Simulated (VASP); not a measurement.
# BaF2 (Frankdicksonite) with SCAN: from relaxation to properties

What structure does BaF2 (Frankdicksonite) take at this level, and what are its properties? The steps: full relaxation (SCAN), single point with fields (SCAN), band structure (SCAN), density of states (SCAN), zone-centre phonons (SCAN), dielectric tensor and Born charges (SCAN) and field gradients at the nuclei (SCAN). The start is a cell from a database of measured crystal structures.

Calculated with VASP 6.6.1; SCAN; plane waves and PAW (Ba_sv, F).

This is a report of a sequence of runs, with most program output left out.

## 1. The starting structure

Before any relaxation, the start is as follows. It takes space group Fm-3m (No. 225, cubic). The conventional cell has a = 6.200 Å, b = 6.200 Å, c = 6.200 Å, α = 90.00°, β = 90.00°, γ = 90.00°. Ba has 8 F at 2.68 Å nearest. Nearest to F lie 4 Ba at 2.68 Å. Farther neighbours and most contacts between anions are not listed.

Structure file:

```cif
data_structure
_symmetry_space_group_name_H-M 'P 1'
_symmetry_Int_Tables_number 1
_cell_length_a 4.3841
_cell_length_b 4.3841
_cell_length_c 4.3841
_cell_angle_alpha 60.000
_cell_angle_beta 60.000
_cell_angle_gamma 60.000
_cell_volume 59.58
loop_
_atom_site_label
_atom_site_type_symbol
_atom_site_fract_x
_atom_site_fract_y
_atom_site_fract_z
_atom_site_occupancy
Ba1 Ba 0.00000 0.00000 0.00000 1
F2 F 0.25000 0.25000 0.25000 1
F3 F 0.75000 0.75000 0.75000 1
```

## 2. Full relaxation (SCAN)

The start need not lie at this functional's minimum. ISIF = 3 frees volume, shape and positions, and EDIFFG sets the threshold on forces and stress at which the search stops. SCAN adds the kinetic-energy density; it is numerically more delicate than r2SCAN.

Contents of INCAR:

```
SYSTEM = BaF2
PREC = Accurate
ENCUT = 520
EDIFF = 1E-06
NELM = 100
ISMEAR = 0
SIGMA = 0.05
LREAL = .FALSE.
ALGO = Normal
METAGGA = SCAN
LASPH = .TRUE.
NBANDS = 18
LORBIT = 11
LWAVE = .FALSE.
LCHARG = .FALSE.
KPAR = 2
IBRION = 2
NSW = 60
ISIF = 3
EDIFFG = -0.01
```

Contents of POSCAR:

```
BaF2
1.0
    0.0000000000      3.1000500000      3.1000500000
    3.1000500000      0.0000000000      3.1000500000
    3.1000500000      3.1000500000      0.0000000000
Ba F
1 2
Direct
    0.0000000000      0.0000000000      0.0000000000
    0.2500000000      0.2500000000      0.2500000000
    0.7500000000      0.7500000000      0.7500000000
```

Contents of KPOINTS:

```
Automatic mesh
0
Gamma
8 8 8
0 0 0
```

PAW data sets: Ba_sv and F (PBE family, release 64).

Run with:

```console
mpirun -np 2 vasp_std
```

Wall time 4.6 min (2 MPI ranks of AMD EPYC 7R43, shared host); peak memory 0.39 GiB.

The gap is read on the k-mesh alone, so it is an upper bound where the band edges lie off the mesh. Harder data sets than Ba_sv exist (the GW ones), and pressures, volumes and forces can shift noticeably with them. The PAW data sets were made with PBE, which is usual practice but a small mismatch for other functionals. The run keeps the 48 symmetry operations of its start, so it cannot find a distortion of lower symmetry.

Relaxation path:

```tsv
step	energy less that of the first step (eV)	largest force (eV/Å)	pressure (GPa)	volume (Å³)
1	0.0000	0.0000	0.31	59.58
2	-0.0003	0.0000	-0.02	59.92
```

```tsv
conventional cell, symmetrised	before	after	change
a (Å)	6.200	6.212	+0.2 %
b (Å)	6.200	6.212	+0.2 %
c (Å)	6.200	6.212	+0.2 %
volume (Å³/atom)	19.86	19.97	+0.6 %
```

Final coordinates:

```xyz
3
Lattice="0.0000 3.1058 3.1058 3.1058 0.0000 3.1058 3.1058 3.1058 0.0000" Properties=species:S:1:pos:R:3 pbc="T T T"
Ba    0.0000    0.0000    0.0000
F     1.5529    1.5529    1.5529
F     4.6587    4.6587    4.6587
```

This step gave:

* electrons: 24
* bands: 18
* irreducible k-points: 29
* symmetry operations: 48
* free energy (TOTEN): -58.9416 eV
* Fermi energy: -2.385 eV
* pressure: -0.02105 GPa
* metallic: no
* valence top at k: -0.25, 0.25, 0
* conduction bottom at k: 0, 0, 0
* least direct gap at k: 0, 0, 0
* SCF cycles over all ionic steps: 24
* gap on the k-mesh: 7.202 eV
* least direct gap on the k-mesh: 7.282 eV

It ends with forces that vanish by symmetry and a pressure of -0.02 GPa. The volume lies +0.6 % from that of the database's start.

## 3. Single point with fields (SCAN)

The relaxed cell gets a fresh self-consistent run, on a basis set for its own volume, to fix the density and to check the remaining stress.

Changes to INCAR since step 2:

```diff
@@ -14,7 +14,5 @@
 LWAVE = .FALSE.
-LCHARG = .FALSE.
-KPAR = 2
-IBRION = 2
-NSW = 60
-ISIF = 3
-EDIFFG = -0.01
+LCHARG = .TRUE.
+ISIF = 2
+LELF = .TRUE.
+LVHAR = .TRUE.
```

Contents of POSCAR:

```
BaF2
1.0
    0.0000000000      3.1057688478      3.1057688478
    3.1057688478      0.0000000000      3.1057688478
    3.1057688478      3.1057688478      0.0000000000
Ba F
1 2
Direct
    0.0000000000      0.0000000000      0.0000000000
    0.2500000000      0.2500000000      0.2500000000
    0.7500000000      0.7500000000      0.7500000000
```

KPOINTS is that of step 2.

Run with:

```console
mpirun -np 2 vasp_std
```

Elapsed: 2.9 min, on 2 MPI ranks; peak memory 0.28 GiB.

Numbers from this step:

```
SCF cycles          : 16
free energy (TOTEN) : -58.9421 eV
Fermi energy        : -2.415 eV
pressure            : -0.03594 GPa
```

Valence electrons inside each PAW sphere by angular momentum. Sphere charges, by row:

```tsv
atom	s (e)	p (e)	d (e)	tot (e)
Ba1	2	5.655	0.204	7.858
F2	1.741	4.389	0	6.13
F3	1.741	4.389	0	6.13
```

ELF in the ac plane of a cell with a along [110], b along [-110] and c along [001] of the cube at fractional y = 0.000, with atoms of Ba and F within 0.2 Å of it. It is the smooth field of the valence electrons, not physical close to the nuclei.

Ten even steps from '_' (0.00) to '@' (0.88), each cell a mean:
```
**@@@@**..__......**@@%%**##@@@@--__....__--%%@@##
@@@@%%--..==**==::--%%@@@@@@@@**..--**++--::**@@@@
@@%%==..++%%@@%%++..==%%@@@@##::::##%%%%##--::##@@
**--..--%%%%##%%##--..--**++....++%%%%##%%++..::++
______==%%%%##%%%%==__________::##%%####@@**::____
____..==##%%@@%%##==__________::**%%%%@@%%++::____
______::==******==::__________..--++****++--..____
__________......__________________........________
__________________________________________________
________::------::..____________..::----::..______
______--**##%%##**--__________..==##%%%%##==..____
____..==%%@@%%%%%%==__________::**%%%%%%%%**::____
::..__==%%%%**%%%%==__..::::__..**%%####%%**..__..
%%**::::##%%%%@@##::::**%%##==..==%%%%%%%%==..==##
@@@@**::--##%%##--..**@@@@@@%%==::++%%%%++..==%%@@
%%@@@@++..::--::..++@@@@%%%%@@##::..----..::%%@@@@
++%%@@##..______..##@@%%++**@@@@==________==@@@@**
```
Columns run along a (8.8 Å), rows up along c (6.2 Å), edges of the conventional cell, whose origin can differ from the input's. Atoms in or near the plane, at fractional coordinates: Ba at (0.00, 0.00), Ba at (0.50, 0.00), F at (0.25, 0.25), F at (0.75, 0.25), F at (0.25, 0.75), F at (0.75, 0.75).

Electrostatic potential energy in the ac plane of a cell with a along [110], b along [-110] and c along [001] of the cube at fractional y = 0.000, with atoms of Ba and F within 0.2 Å of it. With pseudopotentials it is smooth inside the atoms' cores, unlike the true potential.

Ten even steps from '_' (-47 eV) to '@' (8 eV), each cell a mean:
```
--++**%%@@@@@@@@@@%%**++--==++##%%@@@@@@@@%%##++==
++**##%%@@@@@@@@@@%%##**++++**%%@@@@@@@@@@@@##**++
####%%@@@@##++##@@@@%%######%%%%@@%%****%%@@%%%%##
%%%%@@@@%%::__::%%@@@@%%%%%%@@@@@@++____++@@@@@@%%
@@@@@@@@%%::__::%%@@@@@@@@@@@@@@@@++____++@@@@@@@@
@@@@@@@@@@##++##@@@@@@@@@@@@@@@@@@%%++++%%@@@@@@@@
@@@@@@@@@@@@@@@@@@@@@@@@@@@@@@@@@@@@@@@@@@@@@@@@@@
@@@@@@@@@@@@@@@@@@@@@@@@@@@@@@@@@@@@@@@@@@@@@@@@@@
@@@@@@@@@@@@@@@@@@@@@@@@@@@@@@@@@@@@@@@@@@@@@@@@@@
@@@@@@@@@@@@@@@@@@@@@@@@@@@@@@@@@@@@@@@@@@@@@@@@@@
@@@@@@@@@@@@%%@@@@@@@@@@@@@@@@@@@@@@%%%%@@@@@@@@@@
@@@@@@@@@@==..==@@@@@@@@@@@@@@@@@@##::::##@@@@@@@@
@@@@@@@@%%..__..%%@@@@@@@@@@@@@@@@==____==@@@@@@@@
%%%%%%@@@@==..==@@@@%%%%%%%%%%@@@@##::::##@@@@%%%%
**####%%@@@@%%@@@@%%####****##%%@@@@%%%%@@@@%%##**
==++##%%@@@@@@@@@@%%##++==++**##%%@@@@@@@@%%##**++
--==**##@@@@@@@@@@##**==----++##%%@@@@@@@@%%##++--
```
Columns run along a (8.8 Å; values clipped at the 3rd and 97th percentile), rows up along c (6.2 Å), edges of the conventional cell, whose origin can differ from the input's. Atoms in or near the plane, at fractional coordinates: Ba at (0.00, 0.00), Ba at (0.50, 0.00), F at (0.25, 0.25), F at (0.75, 0.25), F at (0.25, 0.75), F at (0.75, 0.75).

Valence density in the ac plane of a cell with a along [110], b along [-110] and c along [001] of the cube at fractional y = 0.000, with atoms of Ba and F within 0.2 Å of it. It is the smooth field of the valence electrons, not physical close to the nuclei.

Ten steps, logarithmic in the rise over the least value, from '_' (0 e/Å³) to '@' (12 e/Å³), each cell a mean:
```
==++==--..........--==++====++==::........::==++==
++++==::::::--::..::==++++++==--::::----::::--==++
==--::::--++**++--::::--====--::::==****==::::--==
::....::++%%@@%%++::....::......--**@@@@**--......
______::++%%@@%%++::__________..--##@@@@**--..____
______..--**##++--..____________::==****==::______
________..::--::..______________..::----::..______
____________..______________________....__________
__________________________________________________
__________......__________________........________
______..::======::______________..--====--..______
______..==##%%##==..__________..::**%%%%++::..____
..____::++%%@@%%++::____..____..--##@@@@##--..____
--::..::==##%%##==::..::--::::..--**%%%%**--..::::
====--::::==++==::::--========::::--====--::::====
++++==::....::....::==++++++++--::........::--++++
::++++--..______..--++++::==++==::______..::==++==
```
Columns run along a (8.8 Å), rows up along c (6.2 Å), edges of the conventional cell, whose origin can differ from the input's. Atoms in or near the plane, at fractional coordinates: Ba at (0.00, 0.00), Ba at (0.50, 0.00), F at (0.25, 0.25), F at (0.75, 0.25), F at (0.25, 0.75), F at (0.75, 0.75).

In this run the pressure is -0.04 GPa, small enough to go on.

## 4. Band structure (SCAN)

The mesh alone shows little of the dispersion and can miss band extrema, so KPOINTS_OPT adds a path through the symmetry points after the self-consistent cycle.

Contents of INCAR:

```
SYSTEM = BaF2
PREC = Accurate
ENCUT = 520
EDIFF = 1E-06
NELM = 100
ISMEAR = 0
SIGMA = 0.05
LREAL = .FALSE.
ALGO = Normal
METAGGA = SCAN
LASPH = .TRUE.
NBANDS = 25
LORBIT = 11
LWAVE = .FALSE.
LCHARG = .FALSE.
KPAR = 2
```

POSCAR is that of step 3.

KPOINTS is that of step 3.

Contents of KPOINTS_OPT:

```
Line mode
16
Line-mode
Reciprocal
  0.00000000   0.00000000   0.00000000 GAMMA
  0.50000000   0.00000000   0.50000000 X

  0.50000000   0.00000000   0.50000000 X
  0.50000000   0.25000000   0.75000000 W

  0.50000000   0.25000000   0.75000000 W
  0.37500000   0.37500000   0.75000000 K

  0.37500000   0.37500000   0.75000000 K
  0.00000000   0.00000000   0.00000000 GAMMA

  0.00000000   0.00000000   0.00000000 GAMMA
  0.50000000   0.50000000   0.50000000 L

  0.50000000   0.50000000   0.50000000 L
  0.62500000   0.25000000   0.62500000 U

  0.62500000   0.25000000   0.62500000 U
  0.50000000   0.25000000   0.75000000 W

  0.50000000   0.25000000   0.75000000 W
  0.50000000   0.50000000   0.50000000 L

  0.50000000   0.50000000   0.50000000 L
  0.37500000   0.37500000   0.75000000 K

  0.62500000   0.25000000   0.62500000 U
  0.50000000   0.00000000   0.50000000 X
```

Run with:

```console
mpirun -np 2 vasp_std
```

Run time: 13 min. Hardware: 2 MPI ranks; peak memory 0.39 GiB.

This step gave:

* bands: 25
* Fermi energy: -2.421 eV
* pressure: -0.02820 GPa
* least gap on mesh and path: 7.199 eV
* least direct gap on mesh and path: 7.282 eV
* valence top at k: 0.225, 0.225, 0.45

The electronic bands at the labelled points (eV, zero at the valence-band top; v1 is the highest filled band, c1 the lowest empty one):

```tsv
point	v4	v3	v2	v1	c1	c2	c3	c4
Γ	-1.46	-0.08	-0.08	-0.08	7.20	9.86	9.86	12.24
0.47 of the way	-0.92	-0.78	-0.04	-0.04	8.24	9.70	10.42	11.18
X	-0.35	-0.33	-0.33	-0.13	7.63	9.82	11.36	12.86
0.47 of the way	-0.35	-0.34	-0.33	-0.15	7.75	10.01	10.94	11.83
W	-0.35	-0.35	-0.30	-0.19	7.94	10.43	10.69	10.69
0.47 of the way	-0.46	-0.34	-0.22	-0.19	7.93	10.33	10.50	11.14
K	-0.52	-0.35	-0.19	-0.17	7.92	10.17	10.58	11.48
0.53 of the way	-0.84	-0.57	-0.25	-0.01	8.49	9.67	10.00	11.41
Γ	-1.46	-0.08	-0.08	-0.08	7.20	9.86	9.86	12.24
0.53 of the way	-0.86	-0.44	-0.15	-0.15	8.46	9.81	9.81	11.50
L	-0.65	-0.35	-0.17	-0.17	9.80	9.80	9.88	10.00
0.47 of the way	-0.83	-0.31	-0.22	-0.10	8.62	10.01	10.17	11.03
U	-0.52	-0.35	-0.19	-0.17	7.92	10.17	10.58	11.48
0.47 of the way	-0.47	-0.34	-0.21	-0.19	7.93	10.30	10.51	11.21
W	-0.35	-0.35	-0.30	-0.19	7.94	10.43	10.69	10.69
0.53 of the way	-0.82	-0.31	-0.23	-0.10	8.48	10.06	10.27	11.02
L	-0.65	-0.35	-0.17	-0.17	9.80	9.80	9.88	10.00
0.47 of the way	-0.83	-0.31	-0.22	-0.10	8.62	10.01	10.17	11.03
K	-0.52	-0.35	-0.19	-0.17	7.92	10.17	10.58	11.48
jump to U	-0.52	-0.35	-0.19	-0.17	7.92	10.17	10.58	11.48
0.47 of the way	-0.40	-0.34	-0.29	-0.15	7.71	9.94	11.07	12.12
X	-0.35	-0.33	-0.33	-0.13	7.63	9.82	11.36	12.86
```

Of the projections kept (Ba, F), the largest for each band there; the rest of the weight can lie on other orbitals:

```tsv
point	v4	v3	v2	v1	c1	c2	c3	c4
Γ	F 0.92	F 0.97	F 0.97	F 0.97	Ba 0.68	Ba 1.00	Ba 1.00	Ba 0.75
X	F 0.97	F 0.88	F 0.88	F 1.00	Ba 0.69	Ba 0.92	Ba 1.00	Ba 0.94
W	F 0.92	F 0.92	F 0.97	F 1.00	Ba 0.71	Ba 0.92	Ba 0.92	Ba 0.92
K	F 0.96	F 0.89	F 0.99	F 0.95	Ba 0.72	Ba 0.90	Ba 0.94	Ba 0.92
Γ	F 0.92	F 0.97	F 0.97	F 0.97	Ba 0.68	Ba 1.00	Ba 1.00	Ba 0.75
L	F 0.97	F 0.92	F 0.93	F 0.93	Ba 0.90	Ba 0.90	Ba 0.83	F 0.58
```

The path finds the gap of the mesh within 0.02 eV, so the mesh comes close to both band edges.

## 5. Density of states (SCAN)

A density of states needs more k-points than a total energy; ISMEAR = -5 takes tetrahedra, and LORBIT projects the states on the PAW spheres. The mesh is finer than in the run before.

Changes to INCAR since step 4:

```diff
@@ -5,3 +5,3 @@
 NELM = 100
-ISMEAR = 0
+ISMEAR = -5
 SIGMA = 0.05
@@ -16 +16,2 @@
 KPAR = 2
+NEDOS = 2001
```

POSCAR is that of step 4.

Contents of KPOINTS:

```
Automatic mesh
0
Gamma
11 11 11
0 0 0
```

Run with:

```console
mpirun -np 2 vasp_std
```

Elapsed: 8.9 min, on 2 MPI ranks; peak memory 0.44 GiB.

Numbers from this step:

```yaml
irreducible_k_points: 56
free_energy_toten: -58.9420 eV
fermi_energy: -2.636 eV
pressure: -0.03089 GPa
valence_top_at_k: -0.1818, 0.2727, 0.09091
gap_on_the_k_mesh: 7.209 eV
```

The density of states has structure finer than the step of the table below, so its rows give means over 1 eV, whole bins alone (the curve runs from -12.0 to 15.1 eV). Peaks (eV: height): total -8.1: 19.4, -1.0: 10.2, -0.8: 10.8, -0.1: 16.9; F p -1.0: 7.00, -0.8: 7.63, -0.1: 12.8; Ba d 8.3: 0.520, 10.3: 3.03, 11.0: 2.18, 12.4: 4.17; Ba p -8.1: 17.2; Ba s 10.3: 0.0754, 14.8: 0.611.

States under -12.0 eV and over 15.1 eV are left out. The density of states by energy, zero at the valence-band top; means over each step; values in states/eV/cell:

```tsv
energy (eV)	total	F p	Ba d	Ba p	Ba s
-9	0	0	0	0	0
-8	6.01	0.126	0.00101	5.32	5.3e-5
-7	0	0	0	0	0
-6	0	0	0	0	0
-5	0	0	0	0	0
-4	0	0	0	0	0
-3	0	0	0	0	0
-2	0.00951	0.00625	3.4e-4	3.0e-5	1.0e-4
-1	6.19	4.29	0.160	0.128	0.0342
0	5.82	4.37	0.0322	0.210	0.00225
1	0	0	0	0	0
2	0	0	0	0	0
3	0	0	0	0	0
4	0	0	0	0	0
5	0	0	0	0	0
6	0	0	0	0	0
7	0.0123	1.8e-4	6.3e-6	7.0e-5	0.00150
8	1.43	0.138	0.340	0.0134	0.0245
9	0.559	0.0407	0.125	0.0105	0.0107
10	3.38	0.111	1.71	0.0181	0.0437
11	2.29	0.105	1.12	0.0389	0.0148
12	1.52	0.179	0.933	0.00687	0.00307
13	2.25	0.181	1.44	0.0126	0.0107
14	0.593	0.0314	0.197	0.0182	0.0304
```

The gap on this mesh is 7.21 eV. In the top eV of the valence band the largest shares in the PAW spheres are F p 73 %. The rest lies in smaller channels or between the spheres.

(Part 1 of 2 ends here.)

[Lines on the potential files, build, host, timing and source positions are cut from VASP's logs without a mark.]

[Logs are printed without paths, hosts, clocks, repeated set-up lines and the standing remarks that a program may print on its own settings, such as how far it seeks lower states.]

[Hosts, paths, dates, database ids (printed as entryN), source tags and the programs' standing remarks are cut or masked in the printed files.]

[A measured line is paired with the nearest computed mode of its activity, which favours agreement.]

[In band tables of VASP the shares of atoms and orbitals are scaled to a sum of 1 inside the atoms' spheres.]
